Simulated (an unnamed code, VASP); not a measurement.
# ZrO2: VASP beside the unnamed code

One calculation is typed for both programs; each brings its own data sets and cutoff. How far apart do they land? The cell is taken from a series of VASP runs on this material, whose earlier steps may have relaxed, scaled or displaced it; both programs get it as it stands.

Program: the unnamed code. Level of theory: plane waves, with VASP 6.6.1 beside it; relaxation of cell and atoms at r2SCAN. Results are calculated unless marked as measured.

## 1. Starting point

The structure is cubic, space group Fm-3m (No. 225). Conventional cell: a = 5.090 Å, b = 5.090 Å, c = 5.090 Å, α = 90.00°, β = 90.00°, γ = 90.00°. Zr has 8 O at 2.20 Å nearest. Nearest to O lie 4 Zr at 2.20 Å. Farther neighbours and most contacts between anions are not listed.

## 2. The unnamed code: relaxation of cell and atoms, r2SCAN

The unnamed code runs on its default PAW (the set named soft_2) files.

The relaxed volume is the usual yardstick between codes: its relative difference is about their pressure difference at one cell divided by the bulk modulus.

File input.yaml:

```yaml
crystal:
  lattice:
    - [0.0, 2.5452312522, 2.5452312522]
    - [2.5452312522, 0.0, 2.5452312522]
    - [2.5452312522, 2.5452312522, 0.0]
  atoms:
    - { symbol: Zr, position: [0.0, 0.0, 0.0] }
    - { symbol: O, position: [0.75, 0.75, 0.75] }
    - { symbol: O, position: [0.25, 0.25, 0.25] }
hamiltonian:
  xc: r2scan
  pseudopotentials: { kind: paw }
kpoints:
  mp_grid: { grid: [8, 8, 8] }
scf:
  occupations: { method: gaussian, width: 0.03 }
relax:
  f_tol: 0.01
  max_steps: 60
  cell: { stress_tol: 0.05 }
output:
  forces: true
  stress: true
  write_density: true
  write_potential: true
  elf: true
  volumetric_format: npy
```

On the command line:

```console
$ dft run input.yaml --threads 4 --pin off --max-ram 9216MiB --backend cpu --events-out ev --progress --plain --runs-dir out
```

Numbers of over 12 decimals in the logs are rounded to 6 here.

The program printed:

```text
Engine: dft, aarch64-unknown-linux-gnu
Pseudopotentials: kind: paw
Pseudopotential: Zr, paw, valence charge 12, recommended cutoff 500 eV (meta_gga), Zr.paw
Pseudopotential: O, paw, valence charge 6, recommended cutoff 500 eV (meta_gga), O.paw
Functional definition: r2SCAN
  parameter k0 = 0.174
  parameter k1 = 0.065
  parameter a1 = 4.9479
  exchange = r2scan_x(k0 = k0, k1 = k1, a1 = a1)
  correlation = r2scan_c
Crystal: 3 atoms, lattice volume = 32.977 Å³
Basis set: ecut = 500 eV, 869 PW (Γ), exchange–correlation on 108×108×108 points (64 copies of the dense FFT grid, shifted against one another)
Bands: 16, of which v1, the nominal top of the filled ones, is band 12 counted from 1 (11 counted from 0)
Symmetry: 48 space group operations
Space group: Fm-3m (ITA 225), of the structure as read, at distance tolerance 3.2e-5 Å
k-points: 29 of 512
Non-local potential: Zr, projectors of the file, l = 0: 3, l = 1: 2, l = 2: 2, l = 3: 2
Non-local potential: O, projectors of the file, l = 0: 2, l = 1: 2, l = 2: 1
PAW form: soft (Blöchl's): semilocal exchange-correlation on the pseudo side does not see the compensation charge
PAW frozen core: Zr, regenerated for the run's functional (the file was generated under x = pbe(κ = 0.804, μ = 0.219515), c = pbe(β = 0.066725))
PAW frozen core: O, regenerated for the run's functional (the file was generated under x = pbe(κ = 0.804, μ = 0.219515), c = pbe(β = 0.066725))
PAW one-centre angular grid: Zr, 590 points (default); XC on 160 Gauss nodes
PAW one-centre angular grid: O, 302 points (default); XC on 160 Gauss nodes
Initial density: superposition of atomic densities (neutral atoms: chi_scale 0, normalization atom), corrected by the library's trained network
Initial wavefunctions: pseudopotential atomic-orbital guess
Functional: x = r2scan, c = r2scan; τ floored in thin density (d = 2e-4 eV/Å³)
SCF iter   1: F=—  HF=-5337.993788 eV  |F-HF|=—  |Δ(HF+E_count)|=         —  Δρ=1.64e-2  dr2=1.08e-1  dr2_τ=1.93e-1  ethr=1.77e-3  ⟨swp⟩=6.2  Hψ=2307  notcnv=0
preconditioner: auto → none  [insulator: Δε(μ)=4.234 eV  Ē_g=18.384 eV  σ=0.030 eV  W_gap=1.00  n_scr=14 (ndim 8)  ℏωp=30.3 eV  f_vac=0.025  D(μ)=0.00/eV (n_scr^D=0)  ε∞_Penn≈3.7]
SCF iter   2: F=—  HF=-5338.065489 eV  |F-HF|=—  |Δ(HF+E_count)|=   7.17e-2  Δρ=1.22e-2  dr2=2.77e-2  dr2_τ=1.03e-2  ethr=4.51e-4  ⟨swp⟩=2.7  Hψ=1063  notcnv=0
SCF iter   3: F=—  HF=-5338.059038 eV  |F-HF|=—  |Δ(HF+E_count)|=   6.45e-3  Δρ=3.33e-3  dr2=1.61e-3  dr2_τ=2.24e-4  ethr=1.15e-4  ⟨swp⟩=2.0  Hψ=781  notcnv=0
SCF iter   4: F=—  HF=-5338.059369 eV  |F-HF|=—  |Δ(HF+E_count)|=   3.30e-4  Δρ=7.90e-4  dr2=7.94e-5  dr2_τ=1.96e-5  ethr=6.71e-6  ⟨swp⟩=2.3  Hψ=788  notcnv=0
SCF iter   5: F=—  HF=-5338.059380 eV  |F-HF|=—  |Δ(HF+E_count)|=   1.13e-5  Δρ=9.29e-5  dr2=6.99e-7  dr2_τ=2.41e-7  ethr=3.31e-7  ⟨swp⟩=2.0  Hψ=652  notcnv=0
SCF iter   6: F=-5338.059381 eV  HF=-5338.059381 eV  |F-HF|=3.84e-9  |Δ(HF+E_count)|=   1.35e-6  Δρ=1.29e-5  dr2=1.82e-8  dr2_τ=1.04e-8  ethr=4.17e-10  ⟨swp⟩=8.7  Hψ=2957  notcnv=0
SCF 1 converged in 6 iterations: F = -5338.059381 eV  dr2 = 1.82e-8
  greatest PAW one-centre occupation: 0.990 electrons in one spin orbital (limit 2), on the Zr atom at site 0 (counted from 0), in its partial waves of l = 1
relax step   1: F+E_penalty+E_count = -5338.05938123 eV  Δ(F+E_penalty+E_count) = +0.000e0 eV  max|allowed force component| = 3.855e-18 eV/Å  Δτ_max = 0.0000 Å  P = -0.171 GPa  Ω = 32.977 Å³  (6 SCF iters, dr2 threshold 1.00e-7 eV, accepted)
[...]
relax step   2: F+E_penalty+E_count = -5338.05941562 eV  Δ(F+E_penalty+E_count) = -3.439e-5 eV  max|allowed force component| = 6.361e-18 eV/Å  Δτ_max = 0.0000 Å  P = +0.036 GPa  Ω = 32.950 Å³  energy of the carried Pulay correction = +2.310e-5 eV  (4 SCF iters, dr2 threshold 7.32e-8 eV, accepted)
[...]
relax step   3: F+E_penalty+E_count = -5338.05940100 eV  Δ(F+E_penalty+E_count) = +1.461e-5 eV  max|allowed force component| = 4.915e-18 eV/Å  Δτ_max = 0.0000 Å  P = +0.036 GPa  Ω = 32.950 Å³  stress off target by 3.59e-2 GPa  SCF on the basis re-selected at this cell (its energy is not comparable with the rows above)  (4 SCF iters)
basis re-selected at this cell: Δ(F+E_penalty+E_count) = +1.461e-5 eV, ΔP = -0.000 GPa vs the last step (what re-selecting the basis moved, of the pressure what is left beyond the Pulay correction that the steps carried, after the strain that the cell walked since its last selection, with what the two solves' SCF thresholds leave and, on support functions, any second-order correction that the steps lacked; it is no m [...]
SCF converged after 4 iterations
Free energy (F): -5338.059401 eV
Harris-Foulkes:  -5338.059401 eV  (|F-HF|=2.73e-12)
Internal energy: -5338.059401 eV  (E = F + TS)
E sigma→0 (E₀):  -5338.059401 eV
Fermi energy:    13.790211 eV
--- Per-component energies (eV) ---
  E_band       = -80.310088
  E_kinetic    = 689.436000
  E_local      = -1139.305167  (includes V_loc(G=0)·N_el)
  E_nonlocal   = 169.277189
  E_hartree    = 376.823689
  E_xc         = -305.743646
  E_vxc        = -426.454573  (∫ρ·V_xc dr)
  E_paw        = -3289.493683  (= ΣΔE_a)
  E_vpaw       = -152.709727  (= ΣTr[D̂ρ^β])
  E_aug_tail   = 0.001927  (compensation charges beyond the density's cutoff)
  E_vtau       = 25.796865  (kinetic-family band-sum trace: ∫τ·v_τ [+ j·A + Jᵃ·Aᵃ] dr)
  E_ewald      = -1838.827087
  E_core_change = -0.228623  (= ΣΔE_core)
  E_smearing   = -0.000000  (= −TS)
  E_closure    = 0.000000  (closes the sum)
  Σ components = -5338.059401   (vs F -5338.059401, Δ=0.00e0)
--- Forces (eV/Å), atoms counted from 1 ---
  atom   1  Zr    -0.00000000     0.00000000    -0.00000000
  atom   2  O      0.00000000    -0.00000000     0.00000000
  atom   3  O      0.00000000     0.00000000    -0.00000000
  max |Σ_I F_I| component: 6.94e-18 eV/Å
--- Stress (GPa, compression-positive) ---
        0.035918      -0.000000      -0.000000
       -0.000000       0.035918      -0.000000
       -0.000000      -0.000000       0.035918
  P = ⅓ Tr σ = 0.0359 GPa (0.359 kbar)
--- Band table (eV; the first three rows and the last of 29) ---
  k-point 0: bands = [... 8 lower, 6.5283, 11.2975, 11.2975, 11.2975, 15.7337, 15.7337, 19.0368, 21.8183]
  k-point 1: bands = [... 8 lower, 6.9500, 10.9338, 11.0320, 11.0320, 16.0038, 16.0038, 19.4908, 21.2965]
  k-point 2: bands = [... 8 lower, 7.9463, 10.2015, 10.5475, 10.5475, 16.3991, 16.3991, 19.1938, 21.1466]
  k-point 28: bands = [... 8 lower, 9.4253, 9.4253, 10.4688, 11.6341, 16.7616, 16.9504, 18.6829, 18.6829]
--- Relaxed structure (2 steps of the walk, 2 accepted, 1 SCFs on fresh bases) ---
  F+E_penalty+E_count = -5338.05940100 eV   max|allowed force component| = 4.915e-18 eV/Å   (the final SCF, on the basis selected at the relaxed cell)
  cell:  # Å, volume = 32.9504 Å³
    - [0, 2.544546, 2.544546]
    - [2.544546, 0, 2.544546]
    - [2.544546, 2.544546, 0]
  atoms:
    - { symbol: Zr, position: [0, 0, 0] }
    - { symbol: O, position: [0.75, 0.75, 0.75] }
    - { symbol: O, position: [0.25, 0.25, 0.25] }
```

Wall time 3.5 s (4 threads of Arm Neoverse V1, shared host); peak memory 0.42 GiB; 9.4 s of CPU time.

## 3. VASP: relaxation of cell and atoms, r2SCAN

The same cell, functional, mesh and smearing now go to VASP, with its own data sets and cutoff.

Lines of VASP's logs that name or quote its potential files are left out.

File INCAR:

```
SYSTEM = ZrO2
PREC = Accurate
ENCUT = 560
EDIFF = 1E-07
NELM = 100
ISMEAR = 0
SIGMA = 0.03
LREAL = .FALSE.
ALGO = Normal
METAGGA = R2SCAN
LASPH = .TRUE.
NBANDS = 18
LORBIT = 11
LWAVE = .FALSE.
LCHARG = .FALSE.
KPAR = 4
IBRION = 2
NSW = 50
ISIF = 3
EDIFFG = -0.002
```

File POSCAR:

```
ZrO2
1.0
    0.0000000000      2.5452312522      2.5452312522
    2.5452312522      0.0000000000      2.5452312522
    2.5452312522      2.5452312522      0.0000000000
Zr O
1 2
Direct
    0.0000000000      0.0000000000      0.0000000000
    0.7500000000      0.7500000000      0.7500000000
    0.2500000000      0.2500000000      0.2500000000
```

File KPOINTS:

```
Automatic mesh
0
Gamma
8 8 8
0 0 0
```

The projector-augmented-wave data sets are Zr_sv and O (PBE family, release 64).

On the command line:

```console
$ mpirun -np 4 vasp_std
```

The program printed:

```text
[banner, memory and clock lines left out]
running    4 mpi-ranks, on    1 nodes
 distrk:  each k-point on    1 cores,    4 groups
 distr:  one band on    1 cores,    1 groups

 POSCAR found type information on POSCAR ZrO
 POSCAR found :  2 types and       3 ions
|                                                                             |
|               ----> ADVICE to this user running VASP <----                  |
|                                                                             |
|     You enforced a specific xc type in the INCAR file but a different       |
|     [... a line on the potential file left out ...]
|     I HOPE YOU KNOW WHAT YOU ARE DOING!                                     |
|                                                                             |

 LDA part: xc-table for (None), standard interpolation
 POSCAR, INCAR and KPOINTS ok, starting setup
 FFT: planning ... GRIDC
 FFT: planning ... GRID_SOFT
 FFT: planning ... GRID
 WAVECAR not read
 entering main loop
       N       E                     dE             d eps       ncg     rms          rms(c)
DAV:   1     0.172446455105E+03    0.17245E+03   -0.15295E+04  1044   0.147E+03
DAV:   2    -0.511478630573E+02   -0.22359E+03   -0.21792E+03  1274   0.380E+02
DAV:   3    -0.615378748774E+02   -0.10390E+02   -0.10348E+02  1518   0.767E+01
DAV:   4    -0.618836166736E+02   -0.34574E+00   -0.34534E+00  1492   0.108E+01
DAV:   5    -0.618889816337E+02   -0.53650E-02   -0.53641E-02  1372   0.126E+00    0.249E+01
DAV:   6    -0.456609493569E+02    0.16228E+02   -0.15125E+01  1286   0.386E+01    0.694E+00
DAV:   7    -0.458297931044E+02   -0.16884E+00   -0.14022E+00  1262   0.960E+00    0.455E+00
DAV:   8    -0.458841204806E+02   -0.54327E-01   -0.52911E-01  1100   0.561E+00    0.152E+00
DAV:   9    -0.458575388341E+02    0.26582E-01   -0.15484E-01  1108   0.289E+00    0.574E-01
DAV:  10    -0.458579616964E+02   -0.42286E-03   -0.13216E-02  1072   0.115E+00    0.468E-01
DAV:  11    -0.458578763226E+02    0.85374E-04   -0.48993E-03  1114   0.589E-01    0.855E-02
DAV:  12    -0.458577786149E+02    0.97708E-04   -0.50077E-04  1232   0.192E-01    0.583E-02
DAV:  13    -0.458577743496E+02    0.42652E-05   -0.36101E-05  1178   0.548E-02    0.256E-03
DAV:  14    -0.458577742244E+02    0.12521E-06   -0.98894E-07  1510   0.673E-03    0.860E-04
DAV:  15    -0.458577742350E+02   -0.10595E-07   -0.39049E-08   562   0.195E-03
   1 F= -.45857774E+02 E0= -.45857774E+02  d E =-.458578E+02
 curvature:   0.00 expect dE= 0.000E+00 dE for cont linesearch  0.000E+00
 trial: gam= 0.00000 g(F)=  0.279E-50 g(S)=  0.156E-04 ort = 0.000E+00 (trialstep = 0.100E+01)
 search vector abs. value=  0.156E-04
 bond charge predicted
       N       E                     dE             d eps       ncg     rms          rms(c)
DAV:   1    -0.458578670686E+02   -0.92844E-04   -0.34548E-03  1110   0.578E-01    0.109E-01
DAV:   2    -0.458577895721E+02    0.77497E-04   -0.29335E-04  1208   0.143E-01    0.437E-02
DAV:   3    -0.458577713154E+02    0.18257E-04   -0.45940E-05  1340   0.599E-02    0.795E-03
DAV:   4    -0.458577702157E+02    0.10997E-05   -0.85098E-06  1720   0.212E-02    0.829E-03
DAV:   5    -0.458577699796E+02    0.23606E-06   -0.46829E-07  1316   0.491E-03    0.312E-03
DAV:   6    -0.458577693561E+02    0.62352E-06   -0.69760E-07  1448   0.405E-03    0.736E-04
DAV:   7    -0.458577693149E+02    0.41194E-07   -0.10693E-08   538   0.948E-04
   2 F= -.45857769E+02 E0= -.45857769E+02  d E =0.492009E-05
 trial-energy change:    0.000005  1 .order    0.000004   -0.000016    0.000024
 step:   0.3699(harm=  0.3923)  dis= 0.00000  next Energy=   -45.857777 (dE=-0.285E-05)
 bond charge predicted
       N       E                     dE             d eps       ncg     rms          rms(c)
DAV:   1    -0.458578151798E+02   -0.45824E-04   -0.13733E-03  1110   0.365E-01    0.689E-02
DAV:   2    -0.458577827873E+02    0.32393E-04   -0.11617E-04  1208   0.898E-02    0.275E-02
DAV:   3    -0.458577752474E+02    0.75399E-05   -0.18205E-05  1340   0.377E-02    0.499E-03
DAV:   4    -0.458577754725E+02   -0.22517E-06   -0.33595E-06  1720   0.133E-02    0.521E-03
DAV:   5    -0.458577762699E+02   -0.79738E-06   -0.16946E-07   874   0.309E-03    0.193E-03
DAV:   6    -0.458577770013E+02   -0.73138E-06   -0.37317E-07  1322   0.292E-03    0.555E-04
DAV:   7    -0.458577770111E+02   -0.97552E-08   -0.69448E-09   528   0.731E-04
   3 F= -.45857777E+02 E0= -.45857777E+02  d E =-.277605E-05
 curvature:  -0.20 expect dE=-0.187E-08 dE for cont linesearch -0.187E-08
 trial: gam=-0.02414 g(F)=  0.264E-49 g(S)=  0.956E-08 ort = 0.386E-06 (trialstep = 0.874E+00)
 search vector abs. value=  0.106E-09
 reached required accuracy - stopping structural energy minimisation
```

OUTCAR, selected parts (step 3):

```text
ion  position               nearest neighbor table
   1  0.000  0.000  0.000-   2 2.20   2 2.20   2 2.20   2 2.20   3 2.20   3 2.20   3 2.20   3 2.20

  LATTYP: Found a face centered cubic cell.
 ALAT       =     5.0904625044

 Subroutine GETGRP returns: Found 48 space group operations
 (whereof 48 operations were pure point group operations)

The static configuration has the point symmetry O_h .

 Found     29 irreducible k-points:

   k-points           NKPTS =     29   k-points in BZ     NKDIM =     29   number of bands    NBANDS=     18

   dimension x,y,z NGX =    28 NGY =   28 NGZ =   28
   dimension x,y,z NGXF=    56 NGYF=   56 NGZF=   56

   ENCUT  =  560.0 eV  41.16 Ry    6.42 a.u.   6.95  6.95  6.95*2*pi/ulx,y,z

   NELECT =      24.0000    total number of electrons

 k-points in reciprocal lattice and weights: Automatic mesh
   0.00000000  0.00000000  0.00000000       0.002
   0.12500000  0.00000000  0.00000000       0.016
   0.25000000  0.00000000  0.00000000       0.016
   0.37500000  0.00000000  0.00000000       0.016
   0.50000000  0.00000000  0.00000000       0.008
   0.12500000  0.12500000  0.00000000       0.012
   0.25000000  0.12500000  0.00000000       0.047
   0.37500000  0.12500000  0.00000000       0.047
   0.50000000  0.12500000  0.00000000       0.047
[...]
-0.37500000  0.50000000  0.12500000       0.023
  -0.25000000  0.50000000  0.25000000       0.012

 average (electrostatic) potential at core
       1 -81.2601       2 -70.1804       3 -70.1804

 E-fermi :   7.2069

 k-point     1 :       0.0000    0.0000    0.0000
  band No.  band energies     occupation
    ...
      8       1.5925      2.00000
      9       1.5925      2.00000
     10       6.3586      2.00000
     11       6.3586      2.00000
     12       6.3586      2.00000
     13      10.7769      0.00000
     14      10.7769      0.00000
     15      14.0800      0.00000
     16      16.8725      0.00000
     17      16.8726      0.00000
    ...

 k-point     2 :       0.1250    0.0000    0.0000
  band No.  band energies     occupation
    ...
      8       1.7458      2.00000
      9       2.0133      2.00000
     10       5.9938      2.00000
     11       6.0923      2.00000
     12       6.0923      2.00000
     13      11.0483      0.00000
     14      11.0483      0.00000
     15      14.5356      0.00000
     16      16.3488      0.00000
     17      16.6372      0.00000
    ...

 k-point     3 :       0.2500    0.0000    0.0000
  band No.  band energies     occupation
    ...
      8       2.1239      2.00000
      9       3.0080      2.00000
     10       5.2588      2.00000
     11       5.6067      2.00000
     12       5.6067      2.00000
     13      11.4460      0.00000
     14      11.4460      0.00000
     15      14.2434      0.00000
     16      16.1991      0.00000
     17      16.1991      0.00000
    ...

  Total        0.0004451      0.0004451      0.0004451      0.0000000      0.0000000     -0.0000000
  in kB        0.0216186      0.0216186      0.0216186      0.0000000      0.0000000     -0.0000000
  external PRESSURE =       0.0216186 kB  Pullay stress =       0.0000000 kB

  energy-cutoff  :      560.00
  volume of cell :       32.99
      direct lattice vectors                 reciprocal lattice vectors
    -0.000000000  2.545503480  2.545503480    -0.196424795  0.196424795  0.196424795
     2.545503480 -0.000000000  2.545503480     0.196424795 -0.196424795  0.196424795
     2.545503480  2.545503480  0.000000000     0.196424795  0.196424795 -0.196424795

 POSITION                                       TOTAL-FORCE (eV/Angst)
 -----------------------------------------------------------------------------------
      0.00000      0.00000      0.00000        -0.000000      0.000000      0.000000
      3.81826      3.81826      3.81826         0.000000      0.000000      0.000000
      1.27275      1.27275      1.27275        -0.000000     -0.000000     -0.000000
 -----------------------------------------------------------------------------------
    total drift:                                0.000000      0.000000      0.000000

  FREE ENERGIE OF THE ION-ELECTRON SYSTEM (eV)
  ---------------------------------------------------
  free  energy   TOTEN  =       -45.8577770111 eV

  energy  without entropy=      -45.8577770111  energy(sigma->0) =      -45.85777701

 reached required accuracy - stopping structural energy minimisation

 total charge
# of ion       s       p       d       tot
------------------------------------------
    1        2.161   6.051   1.235   9.447
    2        1.567   3.570   0.000   5.137
    3        1.567   3.570   0.000   5.137
--------------------------------------------------
tot          5.295  13.191   1.235  19.722

[... 3 further parts left out ...]
```

CONTCAR:

```
ZrO2
   1.00000000000000
    -0.0000000000000000    2.5455034796648919    2.5455034796648919
     2.5455034796648919   -0.0000000000000000    2.5455034796648919
     2.5455034796648919    2.5455034796648919    0.0000000000000000
  Zr              O
     1     2
Direct
     0.0000000000000000    0.0000000000000000    0.0000000000000000
     0.7500000000000000    0.7500000000000000    0.7500000000000000
     0.2500000000000000    0.2500000000000000    0.2500000000000000
```

## 4. Comparison

Known differences besides the potentials themselves: VASP keeps PBE cores, the unnamed code makes them for the functional; both relaxations stop at a tolerance, which leaves soft axes loose, and VASP keeps its plane-wave basis; the cutoff is 500 eV in the unnamed code and 560 eV in VASP; the unnamed code adds a Pulay correction to the stress that steers its cell, VASP none. Total energies have different zeros and are not compared.

Both answers:

| quantity | unnamed code | VASP | difference |
| --- | --- | --- | --- |
| volume (Å³) | 32.95 | 32.99 | -0.11 % |
| edge a after relaxation, in the typed setting (Å) | 3.599 | 3.600 | -0.04 % |

The walks stopped with 0.04 GPa left in the unnamed code and 0.00 GPa in VASP; each walk ends within a tolerance, so the volume difference is uncertain by about these residues over the bulk modulus, most in soft cells.

## 5. Results

* difference in volume (relaxation of cell and atoms, r2SCAN): -0.11 %

In words: The difference in volume is -0.11 % (relaxation of cell and atoms, r2SCAN), within the 1.2 % picked in this series as the mark of a large difference, as far as the stopping tolerances let one tell. How closely two codes agree says nothing of how well the functional describes the real material.

[Lines on the potential files, build, host, timing and source positions are cut from VASP's logs without a mark.]

[Logs are printed without paths, hosts, clocks, repeated set-up lines and the standing remarks that a program may print on its own settings, such as how far it seeks lower states.]

[Hosts, paths, dates, database ids (printed as entryN), source tags and the programs' standing remarks are cut or masked in the printed files.]
